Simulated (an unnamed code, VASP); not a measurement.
# BN: VASP beside the unnamed code

One calculation is typed for both programs; each brings its own data sets. How far apart do they land? The cell is taken from a series of runs on this material, whose earlier steps may have relaxed, scaled, displaced or heated it; both programs get it as it stands.

Program: the unnamed code. Level of theory: plane waves, with VASP 6.6.1 beside it; PBE with D3(BJ). Results are calculated unless marked as measured.

## (1) Set-up

It takes space group P6_3mc (No. 186, hexagonal). The conventional cell has a = 2.541 Å, b = 2.541 Å, c = 4.203 Å, α = 90.00°, β = 90.00°, γ = 120.00°. Nearest to B lie 4 N at 1.56 to 1.57 Å. Nearest to N lie 4 B at 1.56 to 1.57 Å. Farther neighbours and most contacts between anions are not listed.

## (2) the unnamed code: zone-centre phonons, PBE with D3(BJ)

The unnamed code runs on its PAW soft_1 files.

Second derivatives magnify differences that forces hide, and they need a tight electronic threshold.

Contents of input.yaml:

```yaml
crystal:
  lattice:
    - [2.5411685628, 0.0, 0.0]
    - [-1.2705842814, 2.2007165306, 0.0]
    - [0.0, 0.0, 4.2028638761]
  atoms:
    - { symbol: B, position: [0.6666666667, 0.3333333333, 0.9997643597] }
    - { symbol: B, position: [0.3333333333, 0.6666666667, 0.4997643597] }
    - { symbol: "N", position: [0.6666666667, 0.3333333333, 0.6252356403] }
    - { symbol: "N", position: [0.3333333333, 0.6666666667, 0.1252356403] }
kpoints:
  mp_grid: { grid: [12, 12, 8] }
hamiltonian:
  xc: pbe
  dispersion: d3bj
  pseudopotentials: { kind: paw, paw: { folder: soft_1 } }
scf:
  occupations: { method: fixed }
output:
  eigenvalues: true
phonons:
  method: dfpt
  dielectric: true
  rigid_motions: translations
  raman: true
```

Command:

```bash
$ dft run input.yaml --threads 4 --pin off --max-ram 10240MiB --backend cpu --events-out ev --progress --plain --runs-dir out
```

Numbers of over 12 decimals in the logs are rounded to 6 here.

Log:

```text
Engine: dft, x86_64-unknown-linux-gnu
Pseudopotentials: kind: paw
Pseudopotential: B, paw, valence charge 3, recommended cutoff 420 eV (normal), soft_1/B.paw
Pseudopotential: N, paw, valence charge 5, recommended cutoff 420 eV (normal), soft_1/N.paw
Functional definition: PBE
  parameter kappa = 0.804
  parameter beta = 0.066725
  exchange = pbe_x(kappa = kappa, mu = beta*pi^2/3)
  correlation = pbe_c(beta = beta)
Crystal: 4 atoms, lattice volume = 23.504 Å³
Basis set: ecut = 420 eV, 465 PW (Γ), exchange–correlation on 36×36×60 points (8 copies of the dense FFT grid, shifted against one another)
Bands: 12, of which v1, the nominal top of the filled ones, is band 8 counted from 1 (7 counted from 0)
Symmetry: 12 space group operations
k-points: 320 of 1152 (irreducible under 2 space group operations, time reversal used)
Non-local potential: B, projectors of the file, l = 0: 2, l = 1: 2, l = 2: 1
Non-local potential: N, projectors of the file, l = 0: 2, l = 1: 2, l = 2: 1
PAW form: soft (Blöchl's): semilocal exchange-correlation on the pseudo side does not see the compensation charge
PAW one-centre angular grid: B, 110 points (default); XC on 64 Gauss nodes
PAW one-centre angular grid: N, 110 points (default); XC on 64 Gauss nodes
Initial density: superposition of atomic densities (chi_scale 0.1, normalization cell, long waves kept (reshape's long-wave potential 0.00 eV rms))
Initial wavefunctions: pseudopotential atomic-orbital guess
Functional: x = pbe(κ = 0.804, μ = 0.219515), c = pbe(β = 0.066725)
SCF iter   1: F=—  HF=-1086.664140 eV  |F-HF|=—  |Δ(HF+E_count)|=         —  Δρ=1.47e-1  dr2=4.12e0  ethr=3.10e-3  ⟨swp⟩=4.0  Hψ=17444  notcnv=0  defer=294
preconditioner: auto → none  [insulator: Δε(μ)=6.671 eV  Ē_g=18.211 eV  n_scr=2 (ndim 8)  ℏωp=30.6 eV  f_vac=0.000  ε∞_Penn≈3.8]
SCF iter   2: F=—  HF=-1085.437451 eV  |F-HF|=—  |Δ(HF+E_count)|=    1.23e0  Δρ=6.40e-2  dr2=5.25e-1  ethr=3.10e-3  ⟨swp⟩=2.2  Hψ=10189  notcnv=0  defer=211
SCF iter   3: F=—  HF=-1085.332115 eV  |F-HF|=—  |Δ(HF+E_count)|=   1.05e-1  Δρ=2.31e-2  dr2=7.45e-2  ethr=3.10e-3  ⟨swp⟩=2.4  Hψ=6606  notcnv=0  defer=587
SCF iter   4: F=—  HF=-1085.325995 eV  |F-HF|=—  |Δ(HF+E_count)|=   6.12e-3  Δρ=2.91e-3  dr2=7.68e-4  ethr=4.65e-4  ⟨swp⟩=3.0  Hψ=7044  notcnv=0  defer=636
SCF iter   5: F=—  HF=-1085.326258 eV  |F-HF|=—  |Δ(HF+E_count)|=   2.62e-4  Δρ=3.77e-4  dr2=1.92e-5  ethr=4.80e-6  ⟨swp⟩=2.9  Hψ=6921  notcnv=0  defer=636
SCF iter   6: F=—  HF=-1085.326254 eV  |F-HF|=—  |Δ(HF+E_count)|=   3.57e-6  Δρ=1.89e-5  dr2=2.16e-8  ethr=1.20e-7  ⟨swp⟩=2.1  Hψ=6074  notcnv=0  defer=6
SCF iter   7: F=—  HF=-1085.326254 eV  |F-HF|=—  |Δ(HF+E_count)|=   9.00e-8  Δρ=4.91e-6  dr2=3.48e-9  ethr=1.35e-10  ⟨swp⟩=2.0  Hψ=6326  notcnv=0
SCF iter   8: F=-1085.326254 eV  HF=-1085.326254 eV  |F-HF|=9.09e-13  |Δ(HF+E_count)|=   1.01e-9  Δρ=1.07e-7  dr2=1.82e-12  ethr=1.00e-12  ⟨swp⟩=5.7  Hψ=24381  notcnv=0
SCF 1 converged in 8 iterations: F = -1085.326254 eV  dr2 = 1.82e-12
  greatest PAW one-centre occupation: 0.790 electrons in one spin orbital (limit 2), on the N atom at site 3 (counted from 0), in its partial waves of l = 0
DFPT response loops at Γ: preconditioner auto → none (the input reference at scf.mixing.eps_inf says where Resta's filter doesn't serve); β = 0.50; Broyden in place of MSR1
── the response to a field inside a basis, on 12×12×8 k-points: an SCF that follows is theirs, and a resumed run solves both again ──
Bands: 9, of which v1, the nominal top of the filled ones, is band 8 counted from 1 (7 counted from 0)
k-points: 168 of 1152 (irreducible under 4 space group operations, time reversal used)
Initial density: handed on by an earlier stage of this run
Initial wavefunctions: pseudopotential atomic-orbital guess (no wavefunctions were taken with the density)
Eigensolver: Dense (168 Hₖ)
SCF iter   1: F=—  HF=-1085.328625 eV  |F-HF|=—  |Δ(HF+E_count)|=         —  Δρ=4.26e-4  dr2=5.13e-6  ethr=1.00e-1
preconditioner: auto → none  [insulator: Δε(μ)=5.471 eV  Ē_g=15.606 eV  n_scr=2 (ndim 8)  ℏωp=30.6 eV  f_vac=0.000  ε∞_Penn≈4.9]
SCF iter   2: F=—  HF=-1085.328633 eV  |F-HF|=—  |Δ(HF+E_count)|=   7.99e-6  Δρ=2.09e-4  dr2=1.32e-6  ethr=3.20e-8
SCF iter   3: F=—  HF=-1085.328636 eV  |F-HF|=—  |Δ(HF+E_count)|=   3.07e-6  Δρ=5.64e-5  dr2=3.77e-7  ethr=8.24e-9
SCF iter   4: F=—  HF=-1085.328636 eV  |F-HF|=—  |Δ(HF+E_count)|=   2.90e-8  Δρ=6.16e-6  dr2=2.57e-9  ethr=2.36e-9
SCF iter   5: F=-1085.328636 eV  HF=-1085.328636 eV  |F-HF|=1.41e-11  |Δ(HF+E_count)|=   1.50e-9  Δρ=5.17e-7  dr2=1.75e-11  ethr=1.61e-11
SCF 1 converged in 5 iterations: F = -1085.328636 eV  dr2 = 1.75e-11
DFPT response loops at Γ: mixed as the last ones told, above
DFPT response loops at Γ: mixed as the last ones told, above
DFPT response loops at Γ: mixed as the last ones told, above
SCF converged after 8 iterations
Free energy (F): -1085.326254 eV
Harris-Foulkes:  -1085.326254 eV  (|F-HF|=9.09e-13)
Internal energy: -1085.326254 eV  (E = F + TS)
E sigma→0 (E₀):  -1085.326254 eV
Fermi energy:    11.410837 eV
--- Per-component energies (eV) ---
  E_band       = 53.645280
  E_kinetic    = 368.043568
  E_local      = -318.515934  (includes V_loc(G=0)·N_el)
  E_nonlocal   = 84.447208
  E_hartree    = 98.679758
  E_xc         = -186.658055
  E_vxc        = -230.847748  (∫ρ·V_xc dr)
  E_paw        = -413.408906  (= ΣΔE_a)
  E_vpaw       = -46.843165  (= ΣTr[D̂ρ^β])
  E_aug_tail   = 0.001851  (compensation charges beyond the density's cutoff)
  E_ewald      = -717.074515
  E_disp       = -0.841230  (pairwise vdW)
  E_smearing   = -0.000000  (= −TS)
  E_closure    = -0.000000  (closes the sum)
  Σ components = -1085.326254   (vs F -1085.326254, Δ=0.00e0)
--- Band table (eV; the first three rows and the last of 320) ---
  k-point 0: bands = [... 4 lower, 9.2739, 11.1382, 11.4108, 11.4108, 19.8134, 19.8134, 20.0541, 20.9956]
  k-point 1: bands = [... 4 lower, 9.3406, 10.6148, 11.3090, 11.3090, 19.9273, 19.9273, 20.2820, 20.9925]
  k-point 2: bands = [... 4 lower, 9.5355, 9.5355, 11.0312, 11.0312, 20.2535, 20.2535, 20.6727, 20.9847]
  k-point 319: bands = [... 4 lower, 5.1401, 5.1401, 8.1147, 8.1147, 20.1629, 20.1629, 22.7084, 22.7084]
--- Phonons (Γ-DFPT): 4 representative perturbations + reference, on 320 of 1152 k-points (Σ response iterations 12) ---
  k mesh reduced under 2 symmetry operations, with k and −k counted as one. Each operation leaves every solved perturbation unchanged. A smaller set is not considered because the run solves the response to a homogeneous field
  ASR residual: 2.587e-5 → 0.000e0 eV/Å²; symmetrization residual: 3.862e-5 eV/Å²
  pairwise dispersion correction: d3bj (s6 = 1.0, s8 = 0.7875, a1 = 0.4289, a2_bohr = 4.4407), with the weights of each atom's references fixed at the reference crystal's, and the forces and stress that the weights' published response gives there kept as a pressure on the atom's counted neighbours (hamiltonian.dispersion)
  ASR residual per site (eV/Å²): 2.59e-5 2.59e-5 7.83e-6 7.83e-6
  Γ frequencies (cm⁻¹): 0.00 0.00 0.00 473.45 473.45 958.91 958.91 969.79 1024.62 1057.99 1057.99 1120.61
  ε∞ (high-frequency dielectric tensor):
        4.554674     0.000000     0.000000
       -0.000000     4.554674     0.000000
       -0.000000     0.000000     4.715939
  ε⁰ (static dielectric tensor: ions relaxed, cell fixed):
        6.636732    -0.000000     0.000000
       -0.000000     6.636732    -0.000000
        0.000000    -0.000000     7.179331
  ε⁰ − ε∞ (ionic part):
        2.082058    -0.000000     0.000000
       -0.000000     2.082058    -0.000000
        0.000000    -0.000000     2.463392
  softest optical mode at Γ: 473.45 cm⁻¹; the repairs (sum rule, projections) moved no ω² at Γ by more than (3.51 cm⁻¹)²
  Born effective charges Z* (e; rows j = field, columns β = displacement):
    site 0:
         1.84282    0.00000   -0.00000
         0.00000    1.84282    0.00000
         0.00000    0.00000    1.94127
    site 1:
         1.84282   -0.00000   -0.00000
         0.00000    1.84282    0.00000
        -0.00000    0.00000    1.94127
    site 2:
        -1.84282   -0.00000    0.00000
         0.00000   -1.84282   -0.00000
         0.00000   -0.00000   -1.94127
    site 3:
        -1.84282    0.00000    0.00000
         0.00000   -1.84282   -0.00000
         0.00000   -0.00000   -1.94127
  Z* charge neutrality: 1.243e-5 e pre-enforcement
  k-mesh period / interband length: 33.6 Å / 1.43 Å = 23.49 at k = (0.0000, 0.0000, 0.0000), direct gap 8.403 eV — 14 or more, which is no proof of convergence
  Raman tensors (in the event stream and the table raman_tensors.tsv): an entry may err by 1.4e-3 Å², one of the second-order susceptibility by 3.7e-3 pm/V (basis, points and sum rule); their sum over the sites missed zero by 7.187e-6 Å² ahead of its enforcement
  optical modes at Γ without the LO–TO term, one row a degenerate level:
      ω (cm⁻¹)  modes    IR ((D/Å)²/amu)  static Raman (Å⁴/amu)  depolarisation
        473.45      2             0.0000                 0.0300           0.750
        958.91      2             0.0000                 7.9126           0.750
        969.79      1             0.0000                 0.0000               —
       1024.62      1            28.4999                19.4433           0.719
       1057.99      2            51.3650                 6.2984           0.750
       1120.61      1             0.0000                 0.0000               —
  optical modes at Γ + LO–TO along q̂ = [1.0000, 0.0000, 0.0000]:
      ω (cm⁻¹)  modes    IR ((D/Å)²/amu)  static Raman (Å⁴/amu)  depolarisation
        473.45      2             0.0000                 0.0300           0.750
        958.91      2             0.0000                 7.9126           0.750
        969.79      1             0.0000                 0.0000               —
       1024.62      1            28.4999                19.4433           0.719
       1057.99      1            25.6825                 3.1492           0.750
       1120.61      1             0.0000                 0.0000               —
       1277.11      1            25.6825                 6.8691           0.750
  optical modes at Γ + LO–TO along q̂ = [0.0000, 1.0000, 0.0000]:
      ω (cm⁻¹)  modes    IR ((D/Å)²/amu)  static Raman (Å⁴/amu)  depolarisation
        473.45      2             0.0000                 0.0300           0.750
        958.91      2             0.0000                 7.9126           0.750
        969.79      1             0.0000                 0.0000               —
       1024.62      1            28.4999                19.4433           0.719
       1057.99      1            25.6825                 3.1492           0.750
       1120.61      1             0.0000                 0.0000               —
       1277.11      1            25.6825                 6.8691           0.750
  optical modes at Γ + LO–TO along q̂ = [0.0000, 0.0000, 1.0000]:
      ω (cm⁻¹)  modes    IR ((D/Å)²/amu)  static Raman (Å⁴/amu)  depolarisation
        473.45      2             0.0000                 0.0300           0.750
        958.91      2             0.0000                 7.9126           0.750
        969.79      1             0.0000                 0.0000               —
       1057.99      2            51.3650                 6.2984           0.750
       1120.61      1             0.0000                 0.0000               —
       1264.22      1            28.4999                34.3582           0.733
```

Wall time 55 s (4 threads of Intel Xeon Platinum 8375C at 2.90GHz (Ice Lake), shared host); peak memory 1.4 GiB.

Reading the cycles: dr2 is the Hartree energy of the density residual (eV), the measure of convergence; HF is the Harris–Foulkes estimate of the energy, which meets the free energy F at convergence.

[end of part 1 of 2]

[Lines on the potential files, build, host, timing and source positions are cut from VASP's logs without a mark.]

[Logs are printed without paths, hosts, clocks, repeated set-up lines and the standing remarks that a program may print on its own settings, such as how far it seeks lower states.]

[Hosts, paths, dates, database ids (printed as entryN), source tags and the programs' standing remarks are cut or masked in the printed files.]

[VASP runs that did not converge can be left out without a line of their own.]
